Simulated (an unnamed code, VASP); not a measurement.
# GaN: VASP beside the unnamed code, part 3 of 3

Aim: how closely do two programs agree when they are given the same cell, functional and k mesh? The cell is taken from a series of runs on this material, whose earlier steps may have relaxed, scaled, displaced or heated it; both programs get it as it stands.

VASP 6.6.1 and the unnamed code.

So far: The structure; VASP: zone-centre phonons, LDA.

## 3. The unnamed code: zone-centre phonons, LDA

Level of this step: the unnamed code beside VASP: Kohn-Sham DFT, plane waves, LDA (unnamed code).

The unnamed code runs on its PAW soft_1 files.

The same cell, functional (in two slightly different forms) and mesh now go to the unnamed code, which takes its cutoff from its data sets.

Input file input.yaml:

```yaml
crystal:
  lattice:
    - [3.1087851263, 0.0, 0.0]
    - [-1.5543925631, 2.6922868943, 0.0]
    - [0.0, 0.0, 5.0697369143]
  atoms:
    - { symbol: "N", position: [0.3333333333, 0.6666666667, 0.3756091127] }
    - { symbol: "N", position: [0.6666666667, 0.3333333333, 0.8756091127] }
    - { symbol: Ga, position: [0.3333333333, 0.6666666667, -0.0006091127] }
    - { symbol: Ga, position: [0.6666666667, 0.3333333333, 0.4993908873] }
kpoints:
  mp_grid: { grid: [15, 15, 8] }
hamiltonian:
  xc: lda
  pseudopotentials: { kind: paw, paw: { folder: soft_1 }, xc_functional: pbe }
scf:
  occupations: { method: fixed }
output:
  eigenvalues: true
phonons:
  method: dfpt
  dielectric: true
  rigid_motions: translations
```

Launch:

```console
> dft run input.yaml --threads 8 --pin off --max-ram 16384MiB --backend cpu --events-out ev --progress --plain --runs-dir out
```

Numbers of over 12 decimals in the logs are rounded to 6 here.

Log:

```text
Engine: dft, aarch64-unknown-linux-gnu
Pseudopotentials: kind: paw
Pseudopotential: N, paw, valence charge 5, recommended cutoff 420 eV (normal), soft_1/N.paw
Pseudopotential: Ga, paw, valence charge 13, recommended cutoff 420 eV (normal), soft_1/Ga.paw
Functional definition: SPW92
  exchange = slater_x
  correlation = pw_c
Crystal: 4 atoms, lattice volume = 42.432 Å³
Basis set: ecut = 420 eV, 833 PW (Γ), exchange–correlation on 48×48×72 points (8 copies of the dense FFT grid, shifted against one another)
Bands: 22, of which v1, the nominal top of the filled ones, is band 18 counted from 1 (17 counted from 0)
Symmetry: 12 space group operations
k-points: 488 of 1800 (irreducible under 2 space group operations, time reversal used)
Non-local potential: N, projectors of the file, l = 0: 2, l = 1: 2, l = 2: 1
Non-local potential: Ga, projectors of the file, l = 0: 2, l = 1: 2, l = 2: 3, l = 3: 1
PAW form: soft (Blöchl's): semilocal exchange-correlation on the pseudo side does not see the compensation charge
PAW frozen core: N, regenerated for the run's functional, and the local potential with it (the file was generated under x = pbe(κ = 0.804, μ = 0.219515), c = pbe(β = 0.066725))
PAW frozen core: Ga, regenerated for the run's functional, and the local potential with it (the file was generated under x = pbe(κ = 0.804, μ = 0.219515), c = pbe(β = 0.066725))
PAW one-centre angular grid: N, 110 points (default); XC on 64 Gauss nodes
PAW one-centre angular grid: Ga, 590 points (default); XC on 64 Gauss nodes
Initial density: superposition of atomic densities (chi_scale 0.1, normalization cell, long waves kept (reshape's long-wave potential 0.00 eV rms))
Initial wavefunctions: pseudopotential atomic-orbital guess
Functional: x = slater, c = lda
SCF iter   1: F=—  HF=-8165.576302 eV  |F-HF|=—  |Δ(HF+E_count)|=         —  Δρ=1.13e-1  dr2=4.84e0  ethr=3.10e-3  ⟨swp⟩=4.0  Hψ=38006  notcnv=0  defer=175
preconditioner: auto → Resta (q_TF=auto, 2.655 Å⁻¹)  ε∞=4.9  [insulator: Δε(μ)=3.320 eV  Ē_g=17.361 eV  n_scr=22 (ndim 8)  ℏωp=34.2 eV  f_vac=0.000  ε∞_Penn≈4.9]
SCF iter   2: F=—  HF=-8164.312534 eV  |F-HF|=—  |Δ(HF+E_count)|=    1.26e0  Δρ=4.63e-2  dr2=5.20e-1  ethr=3.10e-3  ⟨swp⟩=2.0  Hψ=25128  notcnv=0  defer=212
SCF iter   3: F=—  HF=-8164.184892 eV  |F-HF|=—  |Δ(HF+E_count)|=   1.28e-1  Δρ=1.78e-2  dr2=9.89e-2  ethr=1.44e-3  ⟨swp⟩=2.0  Hψ=11817  notcnv=0  defer=967
SCF iter   4: F=—  HF=-8164.152096 eV  |F-HF|=—  |Δ(HF+E_count)|=   3.28e-2  Δρ=2.92e-3  dr2=4.30e-3  ethr=2.75e-4  ⟨swp⟩=3.0  Hψ=20384  notcnv=0  defer=972
SCF iter   5: F=—  HF=-8164.149693 eV  |F-HF|=—  |Δ(HF+E_count)|=   2.40e-3  Δρ=2.50e-3  dr2=1.43e-3  ethr=1.19e-5  ⟨swp⟩=2.1  Hψ=20506  notcnv=0  defer=972
SCF iter   6: F=—  HF=-8164.150024 eV  |F-HF|=—  |Δ(HF+E_count)|=   3.31e-4  Δρ=4.52e-4  dr2=7.02e-5  ethr=3.96e-6  ⟨swp⟩=2.0  Hψ=19356  notcnv=0  defer=972
SCF iter   7: F=—  HF=-8164.150025 eV  |F-HF|=—  |Δ(HF+E_count)|=   1.22e-6  Δρ=6.99e-5  dr2=2.47e-6  ethr=1.95e-7  ⟨swp⟩=2.7  Hψ=19530  notcnv=0
SCF iter   8: F=—  HF=-8164.150025 eV  |F-HF|=—  |Δ(HF+E_count)|=   4.59e-7  Δρ=1.06e-5  dr2=4.08e-8  ethr=6.87e-9  ⟨swp⟩=2.3  Hψ=19093  notcnv=0
SCF iter   9: F=—  HF=-8164.150025 eV  |F-HF|=—  |Δ(HF+E_count)|=   1.77e-8  Δρ=1.34e-6  dr2=7.53e-10  ethr=1.13e-10  ⟨swp⟩=2.5  Hψ=19330  notcnv=0
SCF iter  10: F=-8164.150025 eV  HF=-8164.150025 eV  |F-HF|=3.64e-12  |Δ(HF+E_count)|=  7.64e-11  Δρ=2.09e-7  dr2=1.50e-11  ethr=1.00e-12  ⟨swp⟩=6.2  Hψ=57575  notcnv=0
SCF 1 converged in 10 iterations: F = -8164.150025 eV  dr2 = 1.50e-11
  greatest PAW one-centre occupation: 0.996 electrons in one spin orbital (limit 2), on the Ga atom at site 2 (counted from 0), in its partial waves of l = 2
NSCF: frozen V_eff on 4 k-points
DFPT response loops at Γ: preconditioner auto → Resta (q_TF=auto, 2.655 Å⁻¹)  ε∞=5.0 (no band partly filled); β = 1.00, the filter's whole step (`scf.mixing.beta` (0.50) is not read by the response loops at its default; to damp them type it under 1.00, their step now; it binds the ground state too); Broyden in place of MSR1
── the response to a field inside a basis, on 16×16×8 k-points: an SCF that follows is theirs, and a resumed run solves both again ──
Bands: 19, of which v1, the nominal top of the filled ones, is band 18 counted from 1 (17 counted from 0)
k-points: 288 of 2048 (irreducible under 4 space group operations, time reversal used)
Initial density: handed on by an earlier stage of this run
Initial wavefunctions: pseudopotential atomic-orbital guess (no wavefunctions were taken with the density)
Eigensolver: Dense (288 Hₖ)
SCF iter   1: F=—  HF=-8164.149881 eV  |F-HF|=—  |Δ(HF+E_count)|=         —  Δρ=4.36e-4  dr2=1.60e-5  ethr=1.00e-1
preconditioner: auto → Resta (q_TF=auto, 2.655 Å⁻¹)  ε∞=6.0  [insulator: Δε(μ)=2.624 eV  Ē_g=15.255 eV  n_scr=22 (ndim 8)  ℏωp=34.2 eV  f_vac=0.003  ε∞_Penn≈6.0]
SCF iter   2: F=—  HF=-8164.149880 eV  |F-HF|=—  |Δ(HF+E_count)|=   1.40e-6  Δρ=2.76e-4  dr2=1.02e-5  ethr=4.44e-8
SCF iter   3: F=—  HF=-8164.149879 eV  |F-HF|=—  |Δ(HF+E_count)|=   5.28e-7  Δρ=5.09e-5  dr2=2.55e-7  ethr=2.83e-8
SCF iter   4: F=-8164.149878 eV  HF=-8164.149878 eV  |F-HF|=4.10e-8  |Δ(HF+E_count)|=   1.19e-6  Δρ=9.67e-6  dr2=2.42e-8  ethr=7.07e-10
SCF 1 converged in 4 iterations: F = -8164.149878 eV  dr2 = 2.42e-8
DFPT response loops at Γ: preconditioner auto → Resta (q_TF=auto, 2.655 Å⁻¹)  ε∞=4.8 (no band partly filled); β = 1.00, the filter's whole step (`scf.mixing.beta` (0.50) is not read by the response loops at its default; to damp them type it under 1.00, their step now; it binds the ground state too); Broyden in place of MSR1
SCF converged after 10 iterations
Free energy (F): -8164.150025 eV
Harris-Foulkes:  -8164.150025 eV  (|F-HF|=3.64e-12)
Internal energy: -8164.150025 eV  (E = F + TS)
E sigma→0 (E₀):  -8164.150025 eV
Fermi energy:    10.485148 eV
--- Per-component energies (eV) ---
  E_band       = 11.309266
  E_kinetic    = 487.357330
  E_local      = -2722.364265  (includes V_loc(G=0)·N_el)
  E_nonlocal   = -103.069256
  E_hartree    = 1747.310320
  E_xc         = -244.997373
  E_vxc        = -264.558821  (∫ρ·V_xc dr)
  E_paw        = -4079.341400  (= ΣΔE_a)
  E_vpaw       = -880.677459  (= ΣTr[D̂ρ^β])
  E_aug_tail   = 0.001018  (compensation charges beyond the density's cutoff)
  E_ewald      = -3252.663450
  E_core_change = 3.617051  (= ΣΔE_core)
  E_smearing   = -0.000000  (= −TS)
  E_closure    = 0.000000  (closes the sum)
  Σ components = -8164.150025   (vs F -8164.150025, Δ=0.00e0)
--- Band table (eV; the first three rows and the last of 488) ---
  k-point 0: bands = [... 14 lower, 9.3470, 10.4226, 10.4851, 10.4851, 12.8942, 15.1380, 19.9321, 20.6387]
  k-point 1: bands = [... 14 lower, 9.3885, 9.9488, 10.4402, 10.4402, 13.2843, 15.1705, 19.8178, 20.6537]
  k-point 2: bands = [... 14 lower, 9.5067, 9.5067, 10.3117, 10.3117, 14.0210, 15.2474, 19.5310, 20.2532]
  k-point 487: bands = [... 14 lower, 6.1370, 6.5218, 8.3402, 8.7458, 16.3969, 17.0784, 18.1386, 18.9373]
--- Phonons (Γ-DFPT): 4 representative perturbations + reference, on 488 of 1800 k-points (Σ response iterations 13) ---
  k mesh reduced under 2 symmetry operations, with k and −k counted as one. Each operation leaves every solved perturbation unchanged. A smaller set is not considered because the run solves the response to a homogeneous field
  ASR residual: 1.472e-4 → 0.000e0 eV/Å²; symmetrization residual: 5.787e-6 eV/Å²
  ASR residual per site (eV/Å²): 1.47e-4 1.47e-4 8.60e-6 8.60e-6
  Γ frequencies (cm⁻¹): 0.00 0.00 0.00 137.01 137.01 349.93 573.92 594.85 594.85 607.00 607.00 736.23
  ε∞ (high-frequency dielectric tensor):
        5.442792     0.000000    -0.000000
        0.000000     5.442792    -0.000000
       -0.000000    -0.000000     5.611984
  ε⁰ (static dielectric tensor: ions relaxed, cell fixed):
        9.146971     0.000000    -0.000000
        0.000000     9.146971    -0.000000
       -0.000000    -0.000000    10.014043
  ε⁰ − ε∞ (ionic part):
        3.704180    -0.000000    -0.000000
       -0.000000     3.704180    -0.000000
       -0.000000    -0.000000     4.402059
  softest optical mode at Γ: 137.01 cm⁻¹; the repairs (sum rule, projections) moved no ω² at Γ by more than (2.05 cm⁻¹)²
  Born effective charges Z* (e; rows j = field, columns β = displacement):
    site 0:
        -2.56742   -0.00000    0.00000
        -0.00000   -2.56742    0.00000
         0.00000    0.00000   -2.70037
    site 1:
        -2.56742   -0.00000    0.00000
        -0.00000   -2.56742   -0.00000
         0.00000   -0.00000   -2.70037
    site 2:
         2.56742    0.00000   -0.00000
         0.00000    2.56742   -0.00000
        -0.00000    0.00000    2.70037
    site 3:
         2.56742    0.00000   -0.00000
         0.00000    2.56742    0.00000
        -0.00000    0.00000    2.70037
  Z* charge neutrality: 1.856e-3 e pre-enforcement
  solved inside a basis spanned on kpoints, on 16×16×8 k-points, its susceptibility summed on 18×18×10: ε∞ is read to err by 1.6e-2, Z* by 1.4e-2 e (field_mesh: kpoints solves on kpoints); Z* is corrected for what the basis lacks
  optical modes at Γ without the LO–TO term, one row a degenerate level:
      ω (cm⁻¹)  modes    IR ((D/Å)²/amu)
        137.01      2             0.0000
        349.93      1             0.0000
        573.92      1            28.8468
[...]
optical modes at Γ + LO–TO along q̂ = [1.0000, 0.0000, 0.0000]:
      ω (cm⁻¹)  modes    IR ((D/Å)²/amu)
[...]
optical modes at Γ + LO–TO along q̂ = [0.0000, 1.0000, 0.0000]:
      ω (cm⁻¹)  modes    IR ((D/Å)²/amu)
[...]
736.23      1             0.0000
        771.14      1            26.0762
  optical modes at Γ + LO–TO along q̂ = [0.0000, 0.0000, 1.0000]:
      ω (cm⁻¹)  modes    IR ((D/Å)²/amu)
        137.01      2             0.0000
        349.93      1             0.0000
        594.85      2            52.1525
        607.00      2             0.0000
        736.23      1             0.0000
        766.65      1            28.8468
```

Wall time 70 s (8 threads of Arm Neoverse V2, shared host); peak memory 2.5 GiB.

## 4. Differences

Known differences besides the potentials themselves: the two LDA forms differ slightly; fixed occupations in the unnamed code, narrow Gaussian smearing in VASP; VASP's response is taken on the typed mesh, the unnamed code refines its own for the field response alone; the cutoff is 420 eV in the unnamed code and 600 eV in VASP; VASP's log shows a relativistic correction to its local exchange, the unnamed code's none; VASP's log repeats an internal error in its field response. Total energies have different zeros and are not compared.

The two programs side by side:

```
                                     quantity  unnamed  VASP  difference
                                        ε∞ xx    5.44   5.39     +1.06 %
                                        ε∞ yy    5.44   5.39     +1.06 %
                                        ε∞ zz    5.61   5.55     +1.04 %
 Born charge of N1 (mean of the diagonal) (e)   -2.61  -2.60       -0.01
Born charge of Ga3 (mean of the diagonal) (e)    2.61   2.60       +0.01
                   optical mode 1 to 2 (cm⁻¹)   137.0  135.8     +0.91 %
                        optical mode 3 (cm⁻¹)   349.9  353.1     -0.89 %
                        optical mode 4 (cm⁻¹)   573.9  579.1     -0.89 %
                   optical mode 5 to 6 (cm⁻¹)   594.9  600.2     -0.89 %
                   optical mode 7 to 8 (cm⁻¹)   607.0  612.5     -0.90 %
                        optical mode 9 (cm⁻¹)   736.2  740.8     -0.62 %
```

Modes are paired by rising frequency, not by their patterns, so a pair may set unlike modes beside each other; they are those without the splitting of longitudinal modes.

## 5. Outcome

```
r.m.s. difference of the optical zone-centre modes, each program's sorted by frequency (zone-centre phonons, LDA) : 4.4 cm⁻¹
difference in ε∞ xx (zone-centre phonons, LDA)                                                                    : +1.1 %
```

In words: The r.m.s. difference of the optical zone-centre modes, each program's sorted by frequency is 4.4 cm⁻¹ (zone-centre phonons, LDA). Among the rows given in per cent, the largest difference of the zone-centre phonons, LDA pair is in ε∞ xx, +1.1 %. Such differences can come from data sets, numerical settings and the points named under the comparisons, not from the functional's error against experiment.

[Lines on the potential files, build, host, timing and source positions are cut from VASP's logs without a mark.]

[Logs are printed without paths, hosts, clocks, repeated set-up lines and the standing remarks that a program may print on its own settings, such as how far it seeks lower states.]

[Hosts, paths, dates, database ids (printed as entryN), source tags and the programs' standing remarks are cut or masked in the printed files.]

[VASP runs that did not converge can be left out without a line of their own.]
